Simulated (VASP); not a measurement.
# Si (P6_3/mmc) in VASP: single point with PBEsol

Aim: the single point of Si with PBEsol.

Everything below comes from runs of VASP 6.6.1. Logs are shortened: lines on timing, memory, paths and dates and some standing lists are left out, and cuts for length are marked.

**1. The cell of the first run**

The structure is hexagonal, space group P6_3/mmc (No. 194). Conventional cell: a = 2.666 Å, b = 2.666 Å, c = 4.506 Å, α = 90.00°, β = 90.00°, γ = 120.00°. Within 3.5 Å of Si (site symmetry -6m2) lie 12 Si at 2.67 to 2.73 Å.

**2. Single point, PBEsol**

Input file INCAR:

```
PREC     = Accurate       # precision mode
ENCUT    = 520            # plane-wave cutoff, eV
EDIFF    = 1E-6           # SCF threshold, eV
ISMEAR   = 0              # smearing method
SIGMA    = 0.15           # smearing width, eV
LREAL    = F              # projectors in reciprocal space
LASPH    = T              # aspherical terms in the spheres
NELM     = 100            # most SCF steps
ALGO     = Normal         # electronic algorithm
ISIF     = 2              # what is computed and relaxed
LWAVE    = F              # write WAVECAR
LCHARG   = F              # write CHGCAR
GGA      = PS             # functional
NBANDS   = 11             # bands
```

Input file KPOINTS:

```
regular mesh
0
Gamma
  21 21 10
```

Input file POSCAR:

```
Si
1.0
    2.6655775094      0.0000000000      0.0000000000
   -1.3327887547      2.3084578389      0.0000000000
    0.0000000000      0.0000000000      4.5062692700
Si
2
Direct
    0.3333333333      0.6666666667      0.2500000000
    0.6666666667      0.3333333333      0.7500000000
```

Potentials or basis: VASP PAW PBE potentials, release 64 (Si).

Command:

```
$ cat potpaw_PBE.64/Si/POTCAR > POTCAR
$ mpirun -np 1 vasp_std > vasp.out
```

OUTCAR:

```text
PREC = Accurate
   ENCUT = 520
   EDIFF = 1E-6
   ISMEAR = 0
   LREAL = F
   LASPH = T
   NELM = 100
   ISIF = 2
   GGA = PS

 ion  position               nearest neighbor table
   1  0.333  0.667  0.250-   2 2.73   2 2.73   2 2.73   2 2.73   2 2.73   2 2.73
   2  0.667  0.333  0.750-   1 2.73   1 2.73   1 2.73   1 2.73   1 2.73   1 2.73

  LATTYP: Found a hexagonal cell.
 ALAT       =     2.6655775094
 C/A-ratio  =     1.6905414508

  Lattice vectors:

 A1 = (   2.6655775094,   0.0000000000,   0.0000000000)
 A2 = (  -1.3327887547,   2.3084578389,   0.0000000000)
 A3 = (   0.0000000000,   0.0000000000,   4.5062692700)

Analysis of symmetry for initial positions (statically):
=====================================================================
 Subroutine PRICEL returns:
 Original cell was already a primitive cell.

 Routine SETGRP: Setting up the symmetry group for a
 hexagonal supercell.

 Subroutine GETGRP returns: Found 24 space group operations
 (whereof 12 operations were pure point group operations)
 out of a pool of 24 trial point group operations.

The static configuration has the point symmetry D_3d.
 The point group associated with its full space group is D_6h.

Analysis of symmetry for dynamics (positions and initial velocities):
=====================================================================
 Subroutine PRICEL returns:
 Original cell was already a primitive cell.

 Routine SETGRP: Setting up the symmetry group for a
 hexagonal supercell.

 Subroutine GETGRP returns: Found 24 space group operations
 (whereof 12 operations were pure point group operations)
 out of a pool of 24 trial point group operations.

The dynamic configuration has the point symmetry D_3d.
 The point group associated with its full space group is D_6h.

 Subroutine INISYM returns: Found 24 space group operations
 (whereof 12 operations are pure point group operations),
 and found     1 'primitive' translations

----------------------------------------------------------------------------------------

                                     Primitive cell

  volume of cell :      27.7288

  direct lattice vectors                    reciprocal lattice vectors
     2.665577509  0.000000000  0.000000000     0.375153225  0.216594816  0.000000000
    -1.332788755  2.308457839  0.000000000     0.000000000  0.433189631  0.000000000
     0.000000000  0.000000000  4.506269270     0.000000000  0.000000000  0.221913059

  length of vectors
     2.665577509  2.665577509  4.506269270     0.433189631  0.433189631  0.221913059

  position of ions in fractional coordinates (direct lattice)
     0.333333333  0.666666667  0.250000000
     0.666666667  0.333333333  0.750000000

  ion indices of the primitive-cell ions
   primitive index   ion index
                 1           1
                 2           2

----------------------------------------------------------------------------------------

 KPOINTS: regular mesh

Automatic generation of k-mesh.
 Grid dimensions read from file:
 generate k-points for:   21   21   10

 Generating k-lattice:

  Cartesian coordinates                     Fractional coordinates (reciprocal lattice)
     0.017864439  0.010314039  0.000000000     0.047619048  0.000000000  0.000000000
     0.000000000  0.020628078  0.000000000     0.000000000  0.047619048  0.000000000
     0.000000000  0.000000000  0.022191306     0.000000000  0.000000000  0.100000000

  Length of vectors
     0.020628078  0.020628078  0.022191306

  Shift w.r.t. Gamma in fractional coordinates (k-lattice)
     0.000000000  0.000000000  0.000000000

 Subroutine IBZKPT returns following result:
 ===========================================

 Found    288 irreducible k-points:

 Following reciprocal coordinates:
            Coordinates               Weight
  0.000000  0.000000  0.000000      1.000000
  0.047619 -0.000000  0.000000      6.000000
  0.095238  0.000000  0.000000      6.000000
  0.142857 -0.000000  0.000000      6.000000
  0.190476  0.000000  0.000000      6.000000
  0.238095 -0.000000  0.000000      6.000000
[... 16 lines left out ...]
  0.142857  0.095238  0.000000     12.000000
  0.190476  0.095238  0.000000     12.000000
 [... further k-points ...]
   k-points           NKPTS =    288   k-points in BZ     NKDIM =    288   number of bands    NBANDS=     11
   number of dos      NEDOS =    301   number of ions     NIONS =      2
   total plane-waves  NPLWV =  14400
   dimension x,y,z NGX =    20 NGY =   20 NGZ =   36
   dimension x,y,z NGXF=    40 NGYF=   40 NGZF=   72
   ions per type =               2
   NGX,Y,Z   is equivalent  to a cutoff of  12.47, 12.47, 13.28 a.u.
   NGXF,Y,Z  is equivalent  to a cutoff of  24.95, 24.95, 26.56 a.u.
 SYSTEM =  unknown system
   PREC   = accura    normal or accurate (medium, high low for compatibility)
   ISTART =      0    job   : 0-new  1-cont  2-samecut
   ICHARG =      2    charge: 1-file 2-atom 10-const
   ISPIN  =      1    spin polarized calculation?
   LNONCOLLINEAR =      F non collinear calculations
   LSORBIT =      F    spin-orbit coupling
   LASPH  =      T    aspherical Exc in radial PAW
   ENCUT  =  520.0 eV  38.22 Ry    6.18 a.u.   4.96  4.96  8.38*2*pi/ulx,y,z
   NELM   =    100;   NELMIN=  2; NELMDL= -5     # of ELM steps
   EDIFF  = 0.1E-05   stopping-criterion for ELM
   LREAL  =      F    real-space projection
   EDIFFG = 0.1E-04   stopping-criterion for IOM
   NSW    =      0    number of steps for IOM
   IBRION =     -1    ionic relax: 0-MD 1-quasi-New 2-CG
   NFREE  =      0    steps in history (QN), initial steepest desc. (CG)
   ISIF   =      2    stress and relaxation
   ISYM   =      2    0-nonsym 1-usesym 2-fastsym
   POTIM  = 0.5000    time-step for ionic-motion
   TEBEG  =    0.0;   TEEND  =   0.0 temperature during run
   PSTRESS=    0.0 pullay stress
   NELECT =       8.0000    total number of electrons
   NUPDOWN=      -1.0000    fix difference up-down
   EMIN   =  10.00;   EMAX   =-10.00  energy-range for DOS
   EFERMI =   0.00;   METHOD = LEGACY
   ISMEAR =     0;   SIGMA  =   0.15  broadening in eV -4-tet -1-fermi 0-gaus
   EFERMI_NEDOS =   21; number of points for ismear=-14 and -15
   IALGO  =     38    algorithm
   IMIX   =      4    mixing-type and parameters
     AMIX     =   0.40;   BMIX     =  1.00
     AMIX_MAG =   1.60;   BMIX_MAG =  1.00
  volume/ion in A,a.u.               =      13.86        93.56
  Fermi-wavevector in a.u.,A,eV,Ry     =   1.081753  2.044216 15.921389  1.170189
  Thomas-Fermi vector in A             =   2.217777
   LORBIT       =      0    0 simple, 1 ext, 2 COOP (PROOUT), +10 PAW based schemes
   GGA     = PS    functional components
   LHFCALC =     F    Hartree Fock is set to
   AEXX    =    0.0000 exact exchange contribution
   IVDW    =     0    specifies the selected vdW correction
   LEPSILON=     F    determine dielectric tensor
   LRPA    =     F    only Hartree local field effects (RPA)
 non-spin polarized calculation
 Gauss-broadening in eV      SIGMA  =   0.15
  energy-cutoff  :      520.00
  volume of cell :       27.73
 maximum number of plane-waves:       771
 NGX is ok and might be reduce to    20
   NGX =  9   NGY =  9   NGZ = 17

 number of electron       8.0000001 magnetization

 Free energy of the ion-electron system (eV)
  ---------------------------------------------------
  ext. energy  EPLUGINS =         0.00000000
  ---------------------------------------------------
  free energy    TOTEN  =       -10.74922939 eV

  energy without entropy =      -10.74073944  energy(sigma->0) =      -10.74498442

 E-fermi :  10.6871     XC(G=0): -11.4178

 val. band max:       10.6865621714   @ k =   0.3810   0.1429   0.1000
 cond. band min:      10.6918172406   @ k =   0.3333   0.2381   0.3000
 fundamental gap:      0.0052550692
 Fermi energy:        10.6870592941

 k-point     1 :       0.0000    0.0000    0.0000
  band No.  band energies     occupation
      1      -4.1632      2.00000
      2       2.4685      2.00000
      3       3.3013      2.00000
      4      19.7509      0.00000
      5      19.7509      0.00000
      6      21.0146      0.00000
      7      21.0146      0.00000
      8      21.5757      0.00000
      9      21.7601      0.00000
     10      24.1718      0.00000
     11      24.9232      0.00000

 k-point     2 :       0.0476   -0.0000    0.0000
  band No.  band energies     occupation
      1      -4.1013      2.00000
      2       2.5295      2.00000
      3       3.3598      2.00000
      4      18.6779      0.00000
      5      19.1592      0.00000
      6      20.7419      0.00000
      7      21.5572      0.00000
      8      21.6595      0.00000
      9      22.3526      0.00000
     10      23.8507      0.00000
     11      24.3029      0.00000

 k-point     3 :       0.0952    0.0000    0.0000
  band No.  band energies     occupation
      1      -3.9159      2.00000
      2       2.7123      2.00000
      3       3.5350      2.00000
      4      16.8379      0.00000
      5      18.2774      0.00000
      6      20.1711      0.00000
      7      21.4303      0.00000
      8      22.2181      0.00000
      9      22.4499      0.00000
     10      23.0186      0.00000
     11      23.8690      0.00000

 k-point     4 :       0.1429   -0.0000    0.0000
  band No.  band energies     occupation
      1      -3.6071      2.00000
      2       3.0161      2.00000
      3       3.8268      2.00000
      4      14.8948      0.00000
      5      17.4468      0.00000
      6      19.4994      0.00000
      7      20.5369      0.00000
      8      20.8856      0.00000
      9      22.2263      0.00000
     10      23.3992      0.00000
     11      23.5971      0.00000

 k-point     5 :       0.1905    0.0000    0.0000
  band No.  band energies     occupation
      1      -3.1757      2.00000
      2       3.4398      2.00000
      3       4.2349      2.00000
      4      12.9732      0.00000
      5      16.7076      0.00000
      6      18.6762      0.00000
      7      18.9733      0.00000
      8      19.6373      0.00000
      9      21.6440      0.00000
     10      23.2022      0.00000
     11      23.6233      0.00000
[... 211 lines left out ...]
 k-point    21 :       0.4762    0.0476    0.0000
  band No.  band energies     occupation
      1       2.3252      2.00000
      2       2.8745      2.00000
      3       8.8410      2.00000
      4       9.0699      2.00000
      5       9.3038      2.00000
      6      10.6086      1.54074
      7      13.4918      0.00000
      8      17.6511      0.00000
      9      19.0054      0.00000
     10      20.9431      0.00000
     11      23.5851      0.00000

 k-point    22 :       0.0952    0.0952    0.0000
  band No.  band energies     occupation
      1      -3.4221      2.00000
      2       3.1979      2.00000
      3       4.0018      2.00000
      4      14.8464      0.00000
      5      15.2707      0.00000
      6      20.3601      0.00000
      7      20.5355      0.00000
      8      20.5706      0.00000
      9      21.8884      0.00000
     10      22.6638      0.00000
     11      23.4696      0.00000

 k-point    23 :       0.1429    0.0952    0.0000
  band No.  band energies     occupation
      1      -2.9911      2.00000
      2       3.6209      2.00000
      3       4.4096      2.00000
      4      13.1088      0.00000
      5      14.3327      0.00000
      6      18.8661      0.00000
      7      19.4759      0.00000
      8      19.8257      0.00000
      9      21.4687      0.00000
     10      22.2635      0.00000
     11      23.6527      0.00000

 k-point    24 :       0.1905    0.0952    0.0000
  band No.  band energies     occupation
      1      -2.4385      2.00000
      2       4.1616      2.00000
      3       4.9328      2.00000
      4      11.2749      0.00000
      5      13.6475      0.00000
      6      17.2167      0.00000
      7      18.0342      0.00000
      8      19.2546      0.00000
      9      20.9114      0.00000
     10      21.3624      0.00000
     11      23.9614      0.00000

 [... further k-points ...]
[... 5 lines left out ...]
  --------------------------------------------------------------------------------------
  -------------------------------------------------------------------------------------
  Total        0.0997664      0.0997664      0.1797511      0.0000000      0.0000000      0.0000000
  in kB        5.7645368      5.7645368     10.3860818      0.0000000      0.0000000      0.0000000
  external PRESSURE =       7.3050518 kB  Pullay stress =       0.0000000 kB

 VOLUME and BASIS-vectors are now :
 -----------------------------------------------------------------------------
  energy-cutoff  :      520.00
  volume of cell :       27.73
      direct lattice vectors                 reciprocal lattice vectors
     2.665577509  0.000000000  0.000000000     0.375153225  0.216594816  0.000000000
    -1.332788755  2.308457839  0.000000000     0.000000000  0.433189631  0.000000000
     0.000000000  0.000000000  4.506269270     0.000000000  0.000000000  0.221913059

 POSITION                                       TOTAL-FORCE (eV/Angst)
 -----------------------------------------------------------------------------------
     -0.00000      1.53897      1.12657        -0.000000      0.000000      0.000000
      1.33279      0.76949      3.37970         0.000000     -0.000000      0.000000
 -----------------------------------------------------------------------------------
    total drift:                               -0.000000      0.000000     -0.000000

  FREE ENERGIE OF THE ION-ELECTRON SYSTEM (eV)
  ---------------------------------------------------
  free  energy   TOTEN  =       -10.7492293902 eV

  energy  without entropy=      -10.7407394416  energy(sigma->0) =      -10.74498442
```

Wall time 40 s (1 thread of Intel Xeon Platinum 8259CL at 2.50GHz (Skylake/Cascade Lake), shared host); peak memory 0.18 GiB.

Results:

| Item | Value |
| --- | --- |
| Free energy | -10.7492 eV |
| Pressure | 0.7 GPa |
| Band gap on the k mesh | zero (band 4 reaches 19.75 eV, above the bottom of band 5 at 6.94 eV) |

Stress tensor (GPa, compression positive):
```
0.58 0.00 0.00
0.00 0.58 0.00
0.00 0.00 1.04
```

Caveat: the PAW data sets were made with another functional, which shifts forces and pressure a little.
